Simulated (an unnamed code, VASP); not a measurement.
## Cross-check of B2O3 (Cmc2_1) between VASP and the unnamed code

Aim: how closely do two programs agree when they are given the same cell, functional and k mesh? The cell is taken from a series of runs on this material, whose earlier steps may have relaxed, scaled, displaced or heated it; both programs get it as it stands.

Main program and level: unnamed code; plane waves, with VASP 6.6.1 beside it; PBE0 form with 20 % exact exchange.

### Step 1. Set-up

The structure is orthorhombic, space group Cmc2_1 (No. 36). Conventional cell: a = 7.824 Å, b = 4.624 Å, c = 4.134 Å, α = 90.00°, β = 90.00°, γ = 90.00°. B has 4 O at 1.37 to 1.51 Å nearest. Nearest to O lie 2 B at 1.37 Å. O has 3 B at 1.49 to 1.51 Å nearest. Farther neighbours and most contacts between anions are not listed.

As a file:

```xyz
10
Lattice="3.9122 -2.3118 0.0000 3.9122 2.3118 0.0000 0.0000 0.0000 4.1339" Properties=species:S:1:pos:R:3 pbc="T T T"
B     1.2992    0.7233    2.3462
B     6.5252   -0.7233    0.2792
B     1.2992   -0.7233    0.2792
B     6.5252    0.7233    2.3462
O     3.9122   -1.2220    2.0957
O     3.9122    1.2220    0.0288
O     6.1588   -0.5943    1.7167
O     1.6655    0.5943    3.7837
O     6.1588    0.5943    3.7837
O     1.6655   -0.5943    1.7167
```

### Step 2. VASP: single point, PBE0 form with 20 % exact exchange

With cell and atoms fixed, the geometry can't cause a difference; cores, projectors, grids and the points listed under the comparison can.

Lines of VASP's logs that name or quote its potential files are left out.

The run reads the wave functions of an earlier VASP run, which isn't shown here.

INCAR

```
SYSTEM = B2O3
PREC = Accurate
ENCUT = 520
EDIFF = 1E-06
NELM = 100
ISMEAR = 0
SIGMA = 0.01
LREAL = .FALSE.
ALGO = Normal
LHFCALC = .TRUE.
AEXX = 0.2
GGA = PE
LASPH = .TRUE.
NBANDS = 34
PRECFOCK = Fast
LORBIT = 11
LWAVE = .FALSE.
LCHARG = .FALSE.
ISIF = 2
```

POSCAR

```
B2O3
1.0
    3.9121834300     -2.3117572050      0.0000000000
    3.9121834300      2.3117572050      0.0000000000
    0.0000000000      0.0000000000      4.1339268750
B O
4 6
Direct
    0.0096043980      0.3224748617      0.5675416579
    0.9903956020      0.6775251383      0.0675416579
    0.3224748617      0.0096043980      0.0675416579
    0.6775251383      0.9903956020      0.5675416579
    0.7643054539      0.2356945461      0.5069587573
    0.2356945461      0.7643054539      0.0069587573
    0.9156720154      0.6586018441      0.4152804635
    0.0843279846      0.3413981559      0.9152804635
    0.6586018441      0.9156720154      0.9152804635
    0.3413981559      0.0843279846      0.4152804635
```

KPOINTS

```
Automatic mesh
0
Gamma
2 2 2
0 0 0
```

PAW data sets: B and O (PBE family, release 64).

Started as:

```console
$ export OMP_NUM_THREADS=3
$ mpirun -np 1 vasp_std
```

Numbers of over 12 decimals in the logs are rounded to 6 here.

What it wrote:

```text
[banner, memory and clock lines left out]
running    1 mpi-ranks, on    1 nodes
 distrk:  each k-point on    1 cores,    1 groups
 distr:  one band on    1 cores,    1 groups
 Offloading initialized ...    1 GPUs detected
 POSCAR found type information on POSCAR B O
 POSCAR found :  2 types and      10 ions
 LDA part: xc-table for (Slater+PW92), standard interpolation
 found WAVECAR, reading the header
 POSCAR, INCAR and KPOINTS ok, starting setup
 FFT: planning ... GRIDC
 FFT: planning ... GRID_SOFT
 FFT: planning ... GRID
 reading WAVECAR
 the WAVECAR file was read successfully
 initial charge from wavefunction
 entering main loop
       N       E                     dE             d eps       ncg     rms          rms(c)
DAV:   1    -0.971899445531E+02   -0.97190E+02   -0.77066E-01   472   0.671E+00    0.732E-01
DAV:   2    -0.971946424111E+02   -0.46979E-02   -0.24304E-02   520   0.958E-01    0.478E-01
DAV:   3    -0.971917282487E+02    0.29142E-02   -0.31387E-03   504   0.339E-01    0.273E-01
DAV:   4    -0.971911831165E+02    0.54513E-03   -0.92665E-04   488   0.172E-01    0.162E-01
DAV:   5    -0.971910314167E+02    0.15170E-03   -0.12670E-04   480   0.730E-02    0.929E-02
DAV:   6    -0.971909856159E+02    0.45801E-04   -0.38275E-05   496   0.437E-02    0.522E-02
DAV:   7    -0.971909736532E+02    0.11963E-04   -0.95581E-06   492   0.236E-02    0.296E-02
DAV:   8    -0.971909704409E+02    0.32123E-05   -0.22519E-06   342   0.122E-02    0.173E-02
DAV:   9    -0.971909696518E+02    0.78912E-06   -0.87283E-07   284   0.749E-03
   1 F= -.97190970E+02 E0= -.97190970E+02  d E =-.181291E-27
```

From OUTCAR (step 2):

```text
ion  position               nearest neighbor table
   1  0.010  0.322  0.568-   5 1.37   8 1.49  10 1.51   7 1.51
   2  0.990  0.678  0.068-   6 1.37   7 1.49   9 1.51   8 1.51
   3  0.322  0.010  0.068-   6 1.37  10 1.49   8 1.51   9 1.51
   4  0.678  0.990  0.568-   5 1.37   9 1.49   7 1.51  10 1.51
   5  0.764  0.236  0.507-   1 1.37   4 1.37
   6  0.236  0.764  0.007-   2 1.37   3 1.37
   7  0.916  0.659  0.415-   2 1.49   4 1.51   1 1.51
   8  0.084  0.341  0.915-   1 1.49   3 1.51   2 1.51
   9  0.659  0.916  0.915-   4 1.49   2 1.51   3 1.51
  10  0.341  0.084  0.415-   3 1.49   1 1.51   4 1.51

  LATTYP: Found a base centered orthorhombic cell.
 ALAT       =     4.6235144100
 B/A-ratio  =     1.6922985777
 C/A-ratio  =     0.8941092226

 Subroutine GETGRP returns: Found  4 space group operations
 (whereof  2 operations were pure point group operations)

The static configuration has the point symmetry C_1h.
 The point group associated with its full space group is C_2v.

 Found      6 irreducible k-points:

   k-points           NKPTS =      6   k-points in BZ     NKDIM =      8   number of bands    NBANDS=     34

   dimension x,y,z NGX =    36 NGY =   36 NGZ =   32
   dimension x,y,z NGXF=    72 NGYF=   72 NGZF=   64

   ENCUT  =  520.0 eV  38.22 Ry    6.18 a.u.   8.45  8.45  7.69*2*pi/ulx,y,z

   NELECT =      48.0000    total number of electrons

 k-points in reciprocal lattice and weights: Automatic mesh
   0.00000000  0.00000000  0.00000000       0.125
   0.50000000  0.00000000  0.00000000       0.250
   0.50000000  0.50000000  0.00000000       0.125
   0.00000000  0.00000000  0.50000000       0.125
   0.50000000  0.00000000  0.50000000       0.250
   0.50000000  0.50000000  0.50000000       0.125

  exchange ACFDT corr.  =         0.00000000  see jH, gK, PRB 81, 115126

 average (electrostatic) potential at core
       1 -26.9880       2 -26.9880       3 -26.9880       4 -26.9880       5 -65.3376
       6 -65.3376       7 -67.0349       8 -67.0349       9 -67.0349      10 -67.0349

 E-fermi :   1.3926

 k-point     1 :       0.0000    0.0000    0.0000
  band No.  band energies     occupation
    ...
     20      -0.1191      2.00000
     21      -0.0302      2.00000
     22       0.7328      2.00000
     23       1.1393      2.00000
     24       1.1906      2.00000
     25      12.2059      0.00000
     26      13.0574      0.00000
     27      13.6069      0.00000
     28      14.3987      0.00000
     29      14.5714      0.00000
    ...

 k-point     2 :       0.5000    0.0000    0.0000
  band No.  band energies     occupation
    ...
     20      -0.4965      2.00000
     21      -0.0573      2.00000
     22       0.6202      2.00000
     23       0.9477      2.00000
     24       1.0765      2.00000
     25      13.4474      0.00000
     26      13.4600      0.00000
     27      13.6986      0.00000
     28      14.3378      0.00000
     29      15.7242      0.00000
    ...

 k-point     3 :       0.5000    0.5000    0.0000
  band No.  band energies     occupation
    ...
     20       0.3185      2.00000
     21       0.4699      2.00000
     22       0.4968      2.00000
     23       0.5331      2.00000
     24       0.9049      2.00000
     25      13.0008      0.00000
     26      13.2722      0.00000
     27      13.5143      0.00000
     28      14.1430      0.00000
     29      14.4478      0.00000
    ...

  Total        0.9831213      1.2667717      0.8117536      0.0000000      0.0000000      0.0000000
  in kB       21.0650985     27.1428047     17.3932431      0.0000000      0.0000000      0.0000000
  external PRESSURE =      21.8670487 kB  Pullay stress =       0.0000000 kB

  energy-cutoff  :      520.00
  volume of cell :       74.77
      direct lattice vectors                 reciprocal lattice vectors
     3.912183430 -2.311757205  0.000000000     0.127805868 -0.216285689  0.000000000
     3.912183430  2.311757205  0.000000000     0.127805868  0.216285689 -0.000000000
     0.000000000  0.000000000  4.133926875    -0.000000000  0.000000000  0.241900747

 POSITION                                       TOTAL-FORCE (eV/Angst)
 -----------------------------------------------------------------------------------
      1.29915      0.72328      2.34618         0.028813      0.029566     -0.004150
      6.52521     -0.72328      0.27921        -0.028813     -0.029566     -0.004150
      1.29915     -0.72328      0.27921         0.028813     -0.029566     -0.004150
      6.52521      0.72328      2.34618        -0.028813      0.029566     -0.004150
      3.91218     -1.22202      2.09573         0.000000      0.192166     -0.107595
      3.91218      1.22202      0.02877         0.000000     -0.192166     -0.107595
      6.15885     -0.59428      1.71674         0.039619     -0.045690      0.057947
      1.66552      0.59428      3.78370        -0.039619      0.045690      0.057947
      6.15885      0.59428      3.78370         0.039619      0.045690      0.057947
      1.66552     -0.59428      1.71674        -0.039619     -0.045690      0.057947
 -----------------------------------------------------------------------------------
    total drift:                               -0.000004     -0.000000     -0.002014

  FREE ENERGIE OF THE ION-ELECTRON SYSTEM (eV)
  ---------------------------------------------------
  free  energy   TOTEN  =       -97.1909696518 eV

  energy  without entropy=      -97.1909696518  energy(sigma->0) =      -97.19096965

 total charge
# of ion       s       p       d       tot
------------------------------------------
    1        0.666   1.336   0.000   2.002
    2        0.666   1.336   0.000   2.002
    3        0.666   1.336   0.000   2.002
    4        0.666   1.336   0.000   2.002
    5        1.554   3.780   0.000   5.334
    6        1.554   3.780   0.000   5.334
    7        1.548   3.751   0.000   5.299
    8        1.548   3.751   0.000   5.299
    9        1.548   3.751   0.000   5.299
   10        1.548   3.751   0.000   5.299
--------------------------------------------------
tot         11.962  27.910   0.000  39.872

[... 3 further parts left out ...]
```

The run ends at a pressure of 2.19 GPa, with forces up to 0.22 eV/Å.

[end of part 1 of 2]

[Lines on the potential files, build, host, timing and source positions are cut from VASP's logs without a mark.]

[Logs are printed without paths, hosts, clocks, repeated set-up lines and the standing remarks that a program may print on its own settings, such as how far it seeks lower states.]

[Hosts, paths, dates, database ids (printed as entryN), source tags and the programs' standing remarks are cut or masked in the printed files.]

[VASP runs that did not converge can be left out without a line of their own.]
